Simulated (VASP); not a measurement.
# LiPb (P4/mmm) in VASP: a series of runs, part 2 of 2

VASP 6.6.1.

### Step 4. Single point, PBEsol (strain +0.000 along x and y, +0.030 along z)

The input, INCAR:

```
PREC     = Accurate       # precision mode
ENCUT    = 520            # plane-wave cutoff, eV
EDIFF    = 1E-6           # SCF threshold, eV
ISMEAR   = 0              # smearing method
SIGMA    = 0.15           # smearing width, eV
LREAL    = F              # projectors in reciprocal space
LASPH    = T              # aspherical terms in the spheres
NELM     = 60             # most SCF steps
ALGO     = Fast           # electronic algorithm
ISIF     = 2              # what is computed and relaxed
LWAVE    = F              # write WAVECAR
LCHARG   = F              # write CHGCAR
GGA      = PS             # functional
NBANDS   = 16             # bands
```

The input, KPOINTS:

```
regular mesh
0
Gamma
  14 14 14
```

The input, POSCAR:

```
LiPb
1.0
    3.5220000000      0.0000000000      0.0000000000
    0.0000000000      3.5220000000      0.0000000000
    0.0000000000      0.0000000000      3.6276600000
Li Pb
1 1
Direct
    0.5000000000      0.5000000000      0.5000000000
    0.0000000000      0.0000000000      0.0000000000
```

Potentials or basis: VASP PAW PBE potentials, release 64 (Li_sv, Pb_d).

On the command line:

```console
$ cat potpaw_PBE.64/Li_sv/POTCAR potpaw_PBE.64/Pb_d/POTCAR > POTCAR
$ mpirun -np 1 vasp_std > vasp.out
```

OUTCAR:

```text
PREC = Accurate
   ENCUT = 520
   EDIFF = 1E-6
   ISMEAR = 0
   LREAL = F
   LASPH = T
   NELM = 60
   ISIF = 2
   GGA = PS

 ion  position               nearest neighbor table
   1  0.500  0.500  0.500-   2 3.08   2 3.08   2 3.08   2 3.08   2 3.08   2 3.08   2 3.08   2 3.08

   2  0.000  0.000  0.000-   1 3.08   1 3.08   1 3.08   1 3.08   1 3.08   1 3.08   1 3.08   1 3.08

  LATTYP: Found a simple tetragonal cell.
 ALAT       =     3.5220000000
 C/A-ratio  =     1.0300000000

[... 646 lines left out ...]

------------------------ aborting loop because EDIFF is reached ----------------------------------------

  FORCE on cell =-STRESS in cart. coord.  units (eV):
  Direction    XX          YY          ZZ          XY          YZ          ZX
  --------------------------------------------------------------------------------------
  -------------------------------------------------------------------------------------
  Total       -0.2917612     -0.2917612     -0.5682877      0.0000000      0.0000000     -0.0000000
  in kB      -10.3880214    -10.3880214    -20.2336177      0.0000000      0.0000000     -0.0000000
  external PRESSURE =     -13.6698868 kB  Pullay stress =       0.0000000 kB

 VOLUME and BASIS-vectors are now :
 -----------------------------------------------------------------------------
  energy-cutoff  :      520.00
  volume of cell :       45.00
      direct lattice vectors                 reciprocal lattice vectors
     3.522000000  0.000000000  0.000000000     0.283929585  0.000000000  0.000000000
     0.000000000  3.522000000  0.000000000     0.000000000  0.283929585  0.000000000
     0.000000000  0.000000000  3.627660000     0.000000000  0.000000000  0.275659792

 POSITION                                       TOTAL-FORCE (eV/Angst)
 -----------------------------------------------------------------------------------
      1.76100      1.76100      1.81383         0.000000      0.000000      0.000000
      0.00000      0.00000      0.00000         0.000000      0.000000      0.000000
 -----------------------------------------------------------------------------------
    total drift:                               -0.000000      0.000000      0.000000

  FREE ENERGIE OF THE ION-ELECTRON SYSTEM (eV)
  ---------------------------------------------------
  free  energy   TOTEN  =        -6.5533899313 eV

  energy  without entropy=       -6.5461949579  energy(sigma->0) =       -6.54979244
```

OSZICAR:

```text
N       E                     dE             d eps       ncg     rms          rms(c)
DAV:   1     0.132961739966E+03    0.13296E+03   -0.77238E+03  9224   0.114E+03
DAV:   2     0.255161730419E+01   -0.13041E+03   -0.12528E+03 10168   0.307E+02
DAV:   3    -0.638353569443E+01   -0.89352E+01   -0.88287E+01 17160   0.727E+01
DAV:   4    -0.660429592850E+01   -0.22076E+00   -0.21973E+00 11360   0.881E+00
DAV:   5    -0.661202735645E+01   -0.77314E-02   -0.77276E-02 14856   0.170E+00    0.124E+00
RMM:   6    -0.656462397217E+01    0.47403E-01   -0.54506E-02 11410   0.292E+00    0.616E-01
RMM:   7    -0.655376709505E+01    0.10857E-01   -0.28274E-02 11606   0.164E+00    0.179E-01
RMM:   8    -0.655317249831E+01    0.59460E-03   -0.50244E-03 14960   0.882E-01    0.189E-02
RMM:   9    -0.655333552096E+01   -0.16302E-03   -0.15977E-03 15845   0.333E-01    0.286E-02
RMM:  10    -0.655336571158E+01   -0.30191E-04   -0.40001E-04 15128   0.264E-01    0.160E-02
RMM:  11    -0.655337998493E+01   -0.14273E-04   -0.18366E-04 16038   0.123E-01    0.186E-02
RMM:  12    -0.655338389826E+01   -0.39133E-05   -0.65126E-05 15736   0.868E-02    0.223E-03
RMM:  13    -0.655338762745E+01   -0.37292E-05   -0.33160E-05 16271   0.474E-02    0.289E-03
RMM:  14    -0.655338944724E+01   -0.18198E-05   -0.15190E-05 14634   0.294E-02    0.487E-03
RMM:  15    -0.655338993128E+01   -0.48404E-06   -0.67477E-06 13102   0.203E-02
   1 F= -.65533899E+01 E0= -.65497924E+01  d E =-.719497E-02
```

It took 1.9 min on 1 thread of Intel Xeon 6975P-C (Granite Rapids), shared host; peak memory 0.3 GiB.

Results:

| Item | Value |
| --- | --- |
| Free energy | -6.5534 eV |
| Band gap on the k mesh | zero (an odd number of electrons rules out a gap without spin polarisation) |

Levels at points of the mesh, in eV from the Fermi level:
| k point | band 7 | band 8 | band 9 | band 10 | band 11 | band 12 |
| --- | --- | --- | --- | --- | --- | --- |
| (0.00, 0.00, 0.00) | -10.41 | 1.85 | 2.49 | 2.49 | 5.22 | 6.36 |
| (0.50, 0.00, 0.00) | -8.86 | -3.88 | 4.18 | 4.84 | 5.74 | 6.95 |
| (0.50, 0.50, 0.00) | -7.14 | -2.62 | -2.62 | 2.38 | 6.05 | 8.11 |
| (0.00, 0.00, 0.50) | -9.09 | -3.90 | 4.63 | 4.63 | 6.04 | 7.40 |
| (0.50, 0.00, 0.50) | -7.38 | -2.80 | -2.64 | 2.24 | 6.49 | 8.54 |
| (0.50, 0.50, 0.50) | -5.79 | -0.63 | -0.63 | -0.40 | 2.52 | 2.52 |

Caveat: the cell differs from its parent crystal (strain +0.000 along x and y, +0.030 along z); the cutoff is under 1.25 times the usual one of these potentials, so pressure, stress and relaxed cells hold a basis-set (Pulay) error; the PAW data sets were made with another functional, which shifts forces and pressure a little; spin-orbit coupling is left out, which moves the levels of the heavy elements.

### Step 5. Single point, PBEsol (strain +0.030 along x and y, -0.030 along z)

The input, INCAR:

```
SYSTEM = LiPb
PREC = Accurate
ENCUT = 520
EDIFF = 1E-7
ISMEAR = 0
SIGMA = 0.15
LREAL = .False.
LASPH = .True.
NELM = 100
ALGO = Fast
ISIF = 2
LWAVE = .False.
LCHARG = .True.
GGA = PS
LELF = .True.
LVHAR = .True.
NBANDS = 16
```

The input, KPOINTS:

```
Automatic mesh
0
Gamma
  14 14 14
  0 0 0
```

The input, POSCAR:

```
LiPb
1.0
    3.6276600000      0.0000000000      0.0000000000
    0.0000000000      3.6276600000      0.0000000000
    0.0000000000      0.0000000000      3.4163400000
Li Pb
1 1
Direct
    0.5000000000      0.5000000000      0.5000000000
    0.0000000000      0.0000000000      0.0000000000
```

On the command line:

```console
$ cat potpaw_PBE.64/Li_sv/POTCAR potpaw_PBE.64/Pb_d/POTCAR > POTCAR
$ mpirun -np 1 vasp_std > vasp.out
```

Run time: 2.2 min. Hardware: 1 thread of Intel Xeon 6975P-C (Granite Rapids), shared host; peak memory 0.3 GiB.

It converged, with:

```
Free energy            : -6.5447 eV
Band gap on the k mesh : zero (an odd number of electrons rules out a gap without spin polarisation)
```

Levels at points of the mesh, in eV from the Fermi level:
| k point | band 5 | band 6 | band 7 | band 8 | band 9 | band 10 | band 11 | band 12 | band 13 | band 14 |
| --- | --- | --- | --- | --- | --- | --- | --- | --- | --- | --- |
| (0.00, 0.00, 0.00) | -16.54 | -16.54 | -10.44 | 1.83 | 1.83 | 3.19 | 5.04 | 6.03 | 7.14 | 12.30 |
| (0.50, 0.00, 0.00) | -16.60 | -16.54 | -9.12 | -3.92 | 3.95 | 5.34 | 5.88 | 6.80 | 8.02 | 8.11 |
| (0.50, 0.50, 0.00) | -16.59 | -16.46 | -7.64 | -2.83 | -2.83 | 2.08 | 6.99 | 9.01 | 9.63 | 9.63 |
| (0.00, 0.00, 0.50) | -16.56 | -16.53 | -8.62 | -3.88 | 4.39 | 4.39 | 5.51 | 7.10 | 7.10 | 8.02 |
| (0.50, 0.00, 0.50) | -16.62 | -16.41 | -7.13 | -2.79 | -2.47 | 2.38 | 6.05 | 8.12 | 8.44 | 8.64 |
| (0.50, 0.50, 0.50) | -16.45 | -16.40 | -5.78 | -0.89 | -0.39 | -0.39 | 2.46 | 2.58 | 2.58 | 6.21 |

Caveat: the cell differs from its parent crystal (strain +0.030 along x and y, -0.030 along z); the cutoff is under 1.25 times the usual one of these potentials, so pressure, stress and relaxed cells hold a basis-set (Pulay) error; the PAW data sets were made with another functional, which shifts forces and pressure a little; spin-orbit coupling is left out, which moves the levels of the heavy elements.

### Step 6. Single point, PBEsol (strain +0.030 along x and y, +0.000 along z)

The input, INCAR:

```
PREC     = Accurate       # precision mode
ENCUT    = 520            # plane-wave cutoff, eV
EDIFF    = 1E-7           # SCF threshold, eV
ISMEAR   = 0              # smearing method
SIGMA    = 0.15           # smearing width, eV
LREAL    = F              # projectors in reciprocal space
LASPH    = T              # aspherical terms in the spheres
NELM     = 60             # most SCF steps
ALGO     = Fast           # electronic algorithm
ISIF     = 2              # what is computed and relaxed
LWAVE    = F              # write WAVECAR
LCHARG   = F              # write CHGCAR
GGA      = PS             # functional
NBANDS   = 16             # bands
```

The input, KPOINTS:

```
regular mesh
0
Gamma
  14 14 14
```

Edit POSCAR of step 5 so:

```diff
@@ -4,3 +4,3 @@
     0.0000000000      3.6276600000      0.0000000000
-    0.0000000000      0.0000000000      3.4163400000
+    0.0000000000      0.0000000000      3.5220000000
 Li Pb
```

Potentials or basis: VASP PAW PBE potentials, release 64 (Li_sv, Pb_d).

On the command line:

```console
$ cat potpaw_PBE.64/Li_sv/POTCAR potpaw_PBE.64/Pb_d/POTCAR > POTCAR
$ mpirun -np 1 vasp_std > vasp.out
```

Wall time 2.1 min (1 thread of Intel Xeon 6975P-C (Granite Rapids), shared host); peak memory 0.31 GiB.

It converged, with:

* Free energy: -6.5394 eV
* Band gap on the k mesh: zero (an odd number of electrons rules out a gap without spin polarisation)

Levels at points of the mesh, in eV from the Fermi level:
| k point | band 7 | band 8 | band 9 | band 10 | band 11 | band 12 |
| --- | --- | --- | --- | --- | --- | --- |
| (0.00, 0.00, 0.00) | -10.26 | 2.04 | 2.04 | 2.68 | 5.01 | 6.17 |
| (0.50, 0.00, 0.00) | -8.92 | -3.77 | 4.14 | 4.80 | 5.74 | 6.97 |
| (0.50, 0.50, 0.00) | -7.45 | -2.64 | -2.64 | 2.16 | 6.43 | 8.61 |
| (0.00, 0.00, 0.50) | -8.69 | -3.75 | 4.35 | 4.35 | 5.52 | 7.11 |
| (0.50, 0.00, 0.50) | -7.22 | -2.63 | -2.47 | 2.30 | 5.99 | 8.18 |
| (0.50, 0.50, 0.50) | -5.88 | -0.67 | -0.43 | -0.43 | 2.51 | 2.57 |

Caveat: the cell differs from its parent crystal (strain +0.030 along x and y, +0.000 along z); the cutoff is under 1.25 times the usual one of these potentials, so pressure, stress and relaxed cells hold a basis-set (Pulay) error; the PAW data sets were made with another functional, which shifts forces and pressure a little; spin-orbit coupling is left out, which moves the levels of the heavy elements.

### Step 7. Summary

| cell | further INCAR settings | gap on the mesh (eV) |
| --- | --- | --- |
| a = 3.416, b = 3.416, c = 3.628 Å, 2 atoms | ALGO = Fast; EDIFF = 1e-06; NBANDS = 16 | none |
| a = 3.522, b = 3.522, c = 3.416 Å, 2 atoms | ALGO = Fast; EDIFF = 1e-07; NBANDS = 16 | none |
| a = 3.522, b = 3.522, c = 3.628 Å, 2 atoms | ALGO = Fast; EDIFF = 1e-06; NBANDS = 16 | none |
| a = 3.628, b = 3.628, c = 3.416 Å, 2 atoms | ALGO = Fast; EDIFF = 1e-07; NBANDS = 16 | none |
| a = 3.628, b = 3.628, c = 3.522 Å, 2 atoms | ALGO = Fast; EDIFF = 1e-07; NBANDS = 16 | none |

Alike in all rows: task single point; level PBEsol; potentials or basis VASP PAW PBE potentials, release 64 (Li_sv, Pb_d); no spin polarisation; k mesh 14 × 14 × 14; cutoff (eV) 520; smearing gaussian 0.15 eV.

Caveats: the cutoff is under 1.25 times the usual one of these potentials, so pressure, stress and relaxed cells hold a basis-set (Pulay) error; the PAW data sets were made with another functional, which shifts forces and pressure a little; spin-orbit coupling is left out, which moves the levels of the heavy elements.

Total energies depend on the potentials used, so only differences within one code and one set of settings carry meaning.
